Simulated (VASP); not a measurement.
A run of VASP 6.6.1:

INCAR

```
  ALGO = Normal
  EDIFF = 1E-7
  ENCUT = 520
  GGA = PS
  ISIF = 2
  ISMEAR = 0
  ISPIN = 2
  LASPH = True
  LCHARG = True
  LDAU = True
  LDAUJ = 0 0 0
  LDAUL = 2 -1 -1
  LDAUPRINT = 1
  LDAUTYPE = 2
  LDAUU = 7 0 0
  LELF = True
  LMAXMIX = 4
  LORBIT = 11
  LREAL = False
  LVHAR = True
  LWAVE = False
  MAGMOM = 0 0 0
  NBANDS = 22
  NELM = 60
  PREC = Accurate
  SIGMA = 0.05
```

The input KPOINTS:

```
k-points
0
Gamma
  6 6 4
```

The input POSCAR:

```
TePtSe
1.0
    3.9076679000      0.0000000000      0.0000000000
   -1.9538339500      3.3841396700      0.0000000000
    0.0000000000      0.0000000000      5.3424151500
Pt Se Te
1 1 1
Direct
    0.3333333333      0.6666666667      0.9924856600
    0.6666666667      0.3333333333      0.7548986700
    0.0000000000      0.0000000000      0.2526146700
```

Potentials or basis: VASP PAW PBE potentials, release 64 (Pt, Se, Te).

Command:

```console
$ cat potpaw_PBE.64/Pt/POTCAR potpaw_PBE.64/Se/POTCAR potpaw_PBE.64/Te/POTCAR > POTCAR
$ mpirun -np 1 vasp_std > vasp.out
```

Hardware: 1 thread of AMD EPYC 9R45 96-Core Processor (Zen 5) (shared host).

Question: Estimate the wall time of this run.

Answer: Wall time 49 s on 1 thread of AMD EPYC 9R45 96-Core Processor (Zen 5), with other jobs on the host, peak memory 0.22 GiB. Counts: scf iterations 16, k points 24.
